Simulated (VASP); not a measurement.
# Lattice of TiB across functionals and dispersion corrections, part 2 of 3

Which functional gives the lattice of TiB as experiment finds it, and is a dearer one worth its cost? The start is a cell from a database of measured crystal structures.

VASP 6.6.1, plane waves and PAW; the level of theory is named at each step.

Still holding for the runs below: The k-mesh is coarse for a metal.

So far. Step 2 (Relaxation with LDA): It ends with a largest force of 0.004 eV/Å and a pressure of 0.02 GPa. The volume lies -4.7 % from that of the database's start, which holds the thermal and zero-point expansion of its experiment. LDA is known to overbind. The conventional cell has a = 6.018, b = 3.011 and c = 4.493 Å.

### Step 3. Relaxation with PBEsol

This step: PBEsol; plane waves and PAW (Ti_sv, B) (VASP 6.6.1).

PBEsol restores the gradient expansion of exchange and is tuned for the cells of solids.

INCAR reads:

```
SYSTEM = TiB
PREC = Accurate
ENCUT = 520
EDIFF = 1E-06
NELM = 100
ISMEAR = -1
SIGMA = 0.05
LREAL = .FALSE.
ALGO = Normal
GGA = PS
NBANDS = 38
LASPH = .TRUE.
LORBIT = 11
LWAVE = .FALSE.
LCHARG = .FALSE.
KPAR = 8
IBRION = 2
NSW = 60
ISIF = 3
EDIFFG = -0.01
```

POSCAR reads:

```
TiB
1.0
    6.1200000000      0.0000000000      0.0000000000
    0.0000000000      3.0600000000      0.0000000000
    0.0000000000      0.0000000000      4.5600000000
Ti B
4 4
Direct
    0.1770000000      0.2500000000      0.1230000000
    0.8230000000      0.7500000000      0.8770000000
    0.3230000000      0.7500000000      0.6230000000
    0.6770000000      0.2500000000      0.3770000000
    0.0290000000      0.2500000000      0.6030000000
    0.9710000000      0.7500000000      0.3970000000
    0.4710000000      0.7500000000      0.1030000000
    0.5290000000      0.2500000000      0.8970000000
```

KPOINTS reads:

```
Automatic mesh
0
Gamma
4 7 5
0 0 0
```

Potentials, in the order of the species: Ti_sv and B (PBE family, release 64).

Command:

```bash
$ mpirun -np 8 vasp_std
```

The program printed:

```text
[banner, memory and clock lines left out]
running    8 mpi-ranks, on    1 nodes
 distrk:  each k-point on    1 cores,    8 groups
 distr:  one band on    1 cores,    1 groups

 POSCAR found type information on POSCAR TiB
 POSCAR found :  2 types and       8 ions
 [... a notice as in an earlier step ...]

 [... a notice as in an earlier step ...]

 LDA part: xc-table for (Slater+PW92), standard interpolation
 POSCAR, INCAR and KPOINTS ok, starting setup
 FFT: planning ... GRIDC
 FFT: planning ... GRID_SOFT
 FFT: planning ... GRID
 WAVECAR not read
 entering main loop
       N       E                     dE             d eps       ncg     rms          rms(c)
DAV:   1     0.760814689876E+03    0.76081E+03   -0.29662E+04  2736   0.191E+03
DAV:   2     0.269804225673E+02   -0.73383E+03   -0.71624E+03  2736   0.578E+02
DAV:   3    -0.734757167800E+02   -0.10046E+03   -0.98121E+02  4142   0.183E+02
DAV:   4    -0.832899593485E+02   -0.98142E+01   -0.97722E+01  4114   0.536E+01
DAV:   5    -0.837190339144E+02   -0.42907E+00   -0.42885E+00  4170   0.105E+01    0.286E+01
DAV:   6    -0.681521169162E+02    0.15567E+02   -0.10538E+02  3636   0.649E+01    0.553E+00
DAV:   7    -0.685523773993E+02   -0.40026E+00   -0.85237E+00  3904   0.151E+01    0.495E+00
DAV:   8    -0.685668228693E+02   -0.14445E-01   -0.31285E-01  3762   0.325E+00    0.288E+00
DAV:   9    -0.685884836107E+02   -0.21661E-01   -0.13866E-01  3912   0.240E+00    0.613E-01
DAV:  10    -0.685882938045E+02    0.18981E-03   -0.62986E-02  3858   0.163E+00    0.175E-01
DAV:  11    -0.685885097764E+02   -0.21597E-03   -0.42898E-03  3716   0.423E-01    0.558E-02
DAV:  12    -0.685885427245E+02   -0.32948E-04   -0.52035E-04  3860   0.114E-01    0.350E-02
DAV:  13    -0.685885241902E+02    0.18534E-04   -0.78249E-05  3874   0.471E-02    0.413E-03
DAV:  14    -0.685885249198E+02   -0.72964E-06   -0.55102E-06  2874   0.116E-02
   1 F= -.68588525E+02 E0= -.68572989E+02  d E =-.685885E+02
 curvature:   0.00 expect dE= 0.000E+00 dE for cont linesearch  0.000E+00
 trial: gam= 0.00000 g(F)=  0.147E-01 g(S)=  0.162E+00 ort = 0.000E+00 (trialstep = 0.100E+01)
 search vector abs. value=  0.177E+00
 bond charge predicted
       N       E                     dE             d eps       ncg     rms          rms(c)
DAV:   1    -0.702797159852E+02   -0.16912E+01   -0.46939E+01  3432   0.690E+01    0.116E+01
DAV:   2    -0.687248803236E+02    0.15548E+01   -0.11378E+01  3532   0.270E+01    0.357E+00
DAV:   3    -0.685397166091E+02    0.18516E+00   -0.84181E-01  3370   0.494E+00    0.129E+00
DAV:   4    -0.685511664492E+02   -0.11450E-01   -0.36869E-01  3966   0.200E+00    0.446E-01
DAV:   5    -0.685663679526E+02   -0.15202E-01   -0.28744E-02  3832   0.879E-01    0.454E-01
DAV:   6    -0.685775811120E+02   -0.11213E-01   -0.30729E-02  3624   0.975E-01    0.149E-01
DAV:   7    -0.685828896797E+02   -0.53086E-02   -0.17872E-02  3656   0.649E-01    0.823E-02
DAV:   8    -0.685834685866E+02   -0.57891E-03   -0.28890E-03  4088   0.226E-01    0.906E-02
DAV:   9    -0.685836541369E+02   -0.18555E-03   -0.39731E-04  3550   0.115E-01    0.199E-02
DAV:  10    -0.685836710542E+02   -0.16917E-04   -0.11019E-04  3612   0.493E-02    0.222E-03
DAV:  11    -0.685836719424E+02   -0.88812E-06   -0.44092E-06  2814   0.114E-02
   2 F= -.68583672E+02 E0= -.68568686E+02  d E =0.485298E-02
[... from here on, the cycles between the ionic steps are left out ...]
   3 F= -.68632704E+02 E0= -.68617457E+02  d E =-.441787E-01
   4 F= -.68632639E+02 E0= -.68617385E+02  d E =-.441143E-01
   5 F= -.68634919E+02 E0= -.68619670E+02  d E =-.228020E-02
   6 F= -.68635322E+02 E0= -.68620072E+02  d E =-.268296E-02
   7 F= -.68635333E+02 E0= -.68620083E+02  d E =-.269354E-02
   8 F= -.68635567E+02 E0= -.68620387E+02  d E =-.234716E-03
   9 F= -.68635593E+02 E0= -.68620397E+02  d E =-.260549E-03
  10 F= -.68635593E+02 E0= -.68620393E+02  d E =-.260148E-03
 curvature:  -0.41 expect dE=-0.648E-04 dE for cont linesearch -0.187E-06
 trial: gam= 0.19352 g(F)=  0.900E-04 g(S)=  0.669E-04 ort = 0.187E-04 (trialstep = 0.956E+00)
 search vector abs. value=  0.193E-03
 bond charge predicted
       N       E                     dE             d eps       ncg     rms          rms(c)
DAV:   1    -0.686353481203E+02    0.24519E-03   -0.32541E-02  3246   0.294E+00    0.129E-01
DAV:   2    -0.686356599308E+02   -0.31181E-03   -0.69758E-03  2788   0.619E-01    0.568E-02
DAV:   3    -0.686356440559E+02    0.15875E-04   -0.45941E-04  4086   0.165E-01    0.166E-02
DAV:   4    -0.686356436638E+02    0.39210E-06   -0.84718E-05  3878   0.525E-02    0.798E-03
DAV:   5    -0.686356449115E+02   -0.12477E-05   -0.15478E-05  3886   0.231E-02    0.622E-03
DAV:   6    -0.686356467184E+02   -0.18069E-05   -0.46537E-06  2742   0.113E-02    0.218E-03
DAV:   7    -0.686356469589E+02   -0.24053E-06   -0.36143E-06  2538   0.684E-03
  11 F= -.68635647E+02 E0= -.68620479E+02  d E =-.540327E-04
 trial-energy change:   -0.000054  1 .order   -0.000060   -0.000153    0.000034
 step:   0.7530(harm=  0.7816)  dis= 0.00100  next Energy=   -68.635651 (dE=-0.577E-04)
 reached required accuracy - stopping structural energy minimisation
```

The job ended after 1.9 min (8 MPI ranks of Intel Xeon 6975P-C (Granite Rapids), shared host; peak memory 2.3 GiB).

From OUTCAR (step 3):

```text
 Found     36 irreducible k-points:

   NELECT =      60.0000    total number of electrons

 E-fermi :   8.8455

 k-point     1 :       0.0000    0.0000    0.0000
  band No.  band energies     occupation
    ...
     24       6.3545      2.00000
     25       6.8768      2.00000
     26       7.5057      2.00000
     27       7.8635      2.00000
     28       8.1925      2.00000
     29       9.4629      0.00001
     30       9.6423      0.00000
     31       9.7806      0.00000
     32      10.0777      0.00000
     33      10.3512      0.00000
    ...

 k-point     2 :       0.2500    0.0000    0.0000
  band No.  band energies     occupation
    ...
     24       6.8149      2.00000
     25       7.1104      2.00000
     26       7.5268      2.00000
     27       7.5424      2.00000
     28       8.0560      2.00000
     29       9.3436      0.00009
     30       9.5555      0.00000
     31       9.6430      0.00000
     32       9.8248      0.00000
     33      10.5859      0.00000
    ...

  Total       -0.0488718     -0.0048975     -0.0229699      0.0000000      0.0000000      0.0000000
  in kB       -0.9406441     -0.0942633     -0.4421054      0.0000000      0.0000000      0.0000000
  external PRESSURE =      -0.4923376 kB  Pullay stress =       0.0000000 kB

  energy-cutoff  :      520.00
  volume of cell :       83.24
      direct lattice vectors                 reciprocal lattice vectors
     6.063635201  0.000000000  0.000000000     0.164917573  0.000000000  0.000000000
     0.000000000  3.033229083  0.000000000     0.000000000  0.329681660 -0.000000000
     0.000000000  0.000000000  4.525902701     0.000000000 -0.000000000  0.220950397

 POSITION                                       TOTAL-FORCE (eV/Angst)
 -----------------------------------------------------------------------------------
      1.07470      0.75831      0.55118         0.003360     -0.000000     -0.000165
      4.98893      2.27492      3.97473        -0.003360      0.000000      0.000165
      1.95711      2.27492      2.81413        -0.003360     -0.000000     -0.000165
      4.10652      0.75831      1.71177         0.003360      0.000000      0.000165
      0.18345      0.75831      2.71616        -0.000048     -0.000000     -0.001795
      5.88019      2.27492      1.80974         0.000048      0.000000      0.001795
      2.84837      2.27492      0.45321         0.000048     -0.000000     -0.001795
      3.21527      0.75831      4.07269        -0.000048      0.000000      0.001795
 -----------------------------------------------------------------------------------
    total drift:                               -0.000000      0.000000     -0.000000

  FREE ENERGIE OF THE ION-ELECTRON SYSTEM (eV)
  ---------------------------------------------------
  free  energy   TOTEN  =       -68.6356469589 eV

  energy  without entropy=      -68.6053102444  energy(sigma->0) =      -68.62047860

 total charge
# of ion       s       p       d       tot
------------------------------------------
    1        2.210   6.227   1.947  10.385
    2        2.210   6.227   1.947  10.385
    3        2.210   6.227   1.947  10.385
    4        2.210   6.227   1.947  10.385
    5        0.690   1.227   0.000   1.917
    6        0.690   1.227   0.000   1.917
    7        0.690   1.227   0.000   1.917
    8        0.690   1.227   0.000   1.917
--------------------------------------------------
tot         11.599  29.818   7.789  49.206

[... 9 parts as in an earlier step ...]

[... 5 further parts left out ...]
```

CONTCAR:

```
TiB
   1.00000000000000
     6.0636352010606362    0.0000000000000000    0.0000000000000000
     0.0000000000000000    3.0332290831845121    0.0000000000000000
     0.0000000000000000    0.0000000000000000    4.5259027012893043
  Ti              B
     4     4
Direct
     0.1772376613971583    0.2500000000000000    0.1217827141154138
     0.8227623386028418    0.7500000000000000    0.8782172858845861
     0.3227623386028418    0.7500000000000000    0.6217827141154139
     0.6772376613971582    0.2500000000000000    0.3782172858845861
     0.0302540859442805    0.2500000000000000    0.6001373741429795
     0.9697459140557195    0.7500000000000000    0.3998626258570205
     0.4697459140557195    0.7500000000000000    0.1001373741429795
     0.5302540859442805    0.2500000000000000    0.8998626258570205
```

The PAW data sets were made with PBE, which is usual practice but a small mismatch for other functionals.

The steps of the relaxation:

| step | energy less that of the first step (eV) | largest force (eV/Å) | pressure (GPa) | volume (Å³) |
| --- | --- | --- | --- | --- |
| 1 | 0.0000 | 0.2526 | -5.61 | 85.40 |
| 2 | 0.0049 | 0.1348 | 6.92 | 80.86 |
| 3 | -0.0442 | 0.1184 | 0.42 | 83.14 |
| 4 | -0.0441 | 0.1224 | 0.00 | 83.22 |
| 5 | -0.0464 | 0.0543 | -0.09 | 83.27 |
| 6 | -0.0468 | 0.0430 | -0.20 | 83.32 |
| 7 | -0.0468 | 0.0398 | -0.23 | 83.31 |
| 8 | -0.0470 | 0.0129 | 0.22 | 83.14 |
| 9 | -0.0471 | 0.0196 | 0.16 | 83.18 |
| 10 | -0.0471 | 0.0207 | 0.12 | 83.19 |
| 11 | -0.0471 | 0.0034 | -0.05 | 83.24 |

| conventional cell, symmetrised | before | after | change |
| --- | --- | --- | --- |
| a (Å) | 6.120 | 6.064 | -0.9 % |
| b (Å) | 3.060 | 3.033 | -0.9 % |
| c (Å) | 4.560 | 4.526 | -0.7 % |
| volume (Å³/atom) | 10.67 | 10.41 | -2.5 % |

The atoms that moved most (Å, as changes of fractional coordinates times the final cell):

| atom | dx | dy | dz | length |
| --- | --- | --- | --- | --- |
| B5 | 0.008 | 0.000 | -0.013 | 0.015 |
| B7 | -0.008 | 0.000 | -0.013 | 0.015 |
| B8 | 0.008 | 0.000 | 0.013 | 0.015 |
| B6 | -0.008 | 0.000 | 0.013 | 0.015 |
| Ti3 | -0.001 | 0.000 | -0.006 | 0.006 |
| Ti2 | -0.001 | 0.000 | 0.006 | 0.006 |
| Ti1 | 0.001 | 0.000 | -0.006 | 0.006 |
| Ti4 | 0.001 | 0.000 | 0.006 | 0.006 |

Final coordinates:

```cif
data_structure
_symmetry_space_group_name_H-M 'P 1'
_symmetry_Int_Tables_number 1
_cell_length_a 6.0636
_cell_length_b 3.0332
_cell_length_c 4.5259
_cell_angle_alpha 90.000
_cell_angle_beta 90.000
_cell_angle_gamma 90.000
_cell_volume 83.24
loop_
_atom_site_label
_atom_site_type_symbol
_atom_site_fract_x
_atom_site_fract_y
_atom_site_fract_z
_atom_site_occupancy
Ti1 Ti 0.17724 0.25000 0.12178 1
Ti2 Ti 0.82276 0.75000 0.87822 1
Ti3 Ti 0.32276 0.75000 0.62178 1
Ti4 Ti 0.67724 0.25000 0.37822 1
B5 B 0.03025 0.25000 0.60014 1
B6 B 0.96975 0.75000 0.39986 1
B7 B 0.46975 0.75000 0.10014 1
B8 B 0.53025 0.25000 0.89986 1
```

Numbers from this step:

- free energy (TOTEN): -68.6356 eV
- energy at zero smearing: -68.6205 eV
- Fermi energy: 8.845 eV
- pressure: -0.04923 GPa
- SCF cycles over all ionic steps: 83

It ends at 10.41 Å³/atom, -2.5 % from the start, with -0.05 GPa left. The conventional cell has a = 6.064, b = 3.033 and c = 4.526 Å.

### Step 4. Relaxation with r2SCAN

This step: r2SCAN; plane waves and PAW (Ti_sv, B) (VASP 6.6.1).

r2SCAN adds the kinetic-energy density, costs more than a GGA and is run with LASPH.

Edit INCAR of step 3 so:

```diff
@@ -9,5 +9,5 @@
 ALGO = Normal
-GGA = PS
+METAGGA = R2SCAN
+LASPH = .TRUE.
 NBANDS = 38
-LASPH = .TRUE.
 LORBIT = 11
```

POSCAR is that of step 3.

KPOINTS is that of step 3.

Command:

```bash
$ mpirun -np 8 vasp_std
```

The program printed:

```text
[banner, memory and clock lines left out]
running    8 mpi-ranks, on    1 nodes
[...]
[... a notice as in an earlier step ...]

 [... a notice as in an earlier step ...]

 LDA part: xc-table for (None), standard interpolation
 POSCAR, INCAR and KPOINTS ok, starting setup
[...]
entering main loop
       N       E                     dE             d eps       ncg     rms          rms(c)
DAV:   1     0.765553756249E+03    0.76555E+03   -0.30464E+04  2736   0.197E+03
DAV:   2     0.172130727024E+01   -0.76383E+03   -0.74614E+03  2742   0.598E+02
DAV:   3    -0.103937451434E+03   -0.10566E+03   -0.10322E+03  4166   0.191E+02
DAV:   4    -0.115465566016E+03   -0.11528E+02   -0.11474E+02  4114   0.580E+01
[...]
DAV:  13    -0.883307724464E+02   -0.20361E-04   -0.74814E-05  3580   0.726E-02    0.789E-03
DAV:  14    -0.883307734828E+02   -0.10364E-05   -0.79286E-06  3478   0.207E-02    0.165E-03
DAV:  15    -0.883307739709E+02   -0.48802E-06   -0.41160E-07  1940   0.567E-03
   1 F= -.88330774E+02 E0= -.88316800E+02  d E =-.883308E+02
[... from here on, the cycles between the ionic steps are left out ...]
   2 F= -.88338692E+02 E0= -.88324688E+02  d E =-.791822E-02
   3 F= -.88339844E+02 E0= -.88325854E+02  d E =-.906973E-02
   4 F= -.88342600E+02 E0= -.88328481E+02  d E =-.275614E-02
   5 F= -.88342611E+02 E0= -.88328500E+02  d E =-.276727E-02
   6 F= -.88342873E+02 E0= -.88328809E+02  d E =-.262425E-03
   7 F= -.88342902E+02 E0= -.88328858E+02  d E =-.290964E-03
[...]
reached required accuracy - stopping structural energy minimisation
```

Run time: 4.2 min. Hardware: 8 MPI ranks; peak memory 2.4 GiB; 27 min of CPU time.

From OUTCAR (step 4):

```text
  Total        0.0164648      0.0210034     -0.0407316      0.0000000      0.0000000      0.0000000
  in kB        0.3103107      0.3958489     -0.7676658      0.0000000      0.0000000      0.0000000
  external PRESSURE =      -0.0205021 kB  Pullay stress =       0.0000000 kB

 POSITION                                       TOTAL-FORCE (eV/Angst)
 -----------------------------------------------------------------------------------
      1.08479      0.76226      0.55748        -0.004700      0.000000      0.001330
      5.02737      2.28678      4.00408         0.004700     -0.000000     -0.001330
      1.97129      2.28678      2.83825         0.004700      0.000000      0.001330
      4.14087      0.76226      1.72330        -0.004700     -0.000000     -0.001330
      0.18391      0.76226      2.73395         0.002107     -0.000000     -0.001295
      5.92824      2.28678      1.82760        -0.002107      0.000000      0.001295
      2.87217      2.28678      0.45318        -0.002107     -0.000000     -0.001295
      3.23999      0.76226      4.10838         0.002107      0.000000      0.001295
 -----------------------------------------------------------------------------------
    total drift:                               -0.000000      0.000000     -0.000000

  FREE ENERGIE OF THE ION-ELECTRON SYSTEM (eV)
  ---------------------------------------------------
  free  energy   TOTEN  =       -88.3429019328 eV

  energy  without entropy=      -88.3148145571  energy(sigma->0) =      -88.32885824

[... 2 parts as in an earlier step ...]

[... 2 further parts left out ...]
[key lines of the parts left out:]
E-fermi :   8.8265
```

Relaxation path:

| step | energy less that of the first step (eV) | largest force (eV/Å) | pressure (GPa) | volume (Å³) |
| --- | --- | --- | --- | --- |
| 1 | 0.0000 | 0.2632 | -1.24 | 85.40 |
| 2 | -0.0079 | 0.0506 | 1.64 | 84.38 |
| 3 | -0.0091 | 0.1018 | 0.87 | 84.65 |
| 4 | -0.0118 | 0.0403 | -0.11 | 85.07 |
| 5 | -0.0118 | 0.0384 | -0.07 | 85.04 |
| 6 | -0.0121 | 0.0146 | -0.03 | 85.02 |
| 7 | -0.0121 | 0.0049 | 0.00 | 85.01 |

| conventional cell, symmetrised | before | after | change |
| --- | --- | --- | --- |
| a (Å) | 6.120 | 6.112 | -0.1 % |
| b (Å) | 3.060 | 3.049 | -0.4 % |
| c (Å) | 4.560 | 4.562 | +0.0 % |
| volume (Å³/atom) | 10.67 | 10.63 | -0.5 % |

The atoms that moved most (Å, as changes of fractional coordinates times the final cell):

| atom | dx | dy | dz | length |
| --- | --- | --- | --- | --- |
| B7 | -0.007 | 0.000 | -0.017 | 0.018 |
| B5 | 0.007 | 0.000 | -0.017 | 0.018 |
| B8 | 0.007 | 0.000 | 0.017 | 0.018 |
| B6 | -0.007 | 0.000 | 0.017 | 0.018 |

The relaxed structure:

```xyz
8
Lattice="6.1122 0.0000 0.0000 0.0000 3.0490 0.0000 0.0000 0.0000 4.5616" Properties=species:S:1:pos:R:3 pbc="T T T"
Ti    1.0848    0.7623    0.5575
Ti    5.0274    2.2868    4.0041
Ti    1.9713    2.2868    2.8383
Ti    4.1409    0.7623    1.7233
B     0.1839    0.7623    2.7340
B     5.9282    2.2868    1.8276
B     2.8722    2.2868    0.4532
B     3.2400    0.7623    4.1084
```

It ends at 10.63 Å³/atom, -0.5 % from the start, with 0.00 GPa left. The conventional cell has a = 6.112, b = 3.049 and c = 4.562 Å.

[end of part 2 of 3]

[Lines on the potential files, build, host, timing and source positions are cut from VASP's logs without a mark.]

[Logs are printed without paths, hosts, clocks, repeated set-up lines and the standing remarks that a program may print on its own settings, such as how far it seeks lower states.]

[Hosts, paths, dates, database ids (printed as entryN), source tags and the programs' standing remarks are cut or masked in the printed files.]

[A measured line is paired with the nearest computed mode of its activity, which favours agreement.]

[In band tables of VASP the shares of atoms and orbitals are scaled to a sum of 1 inside the atoms' spheres.]
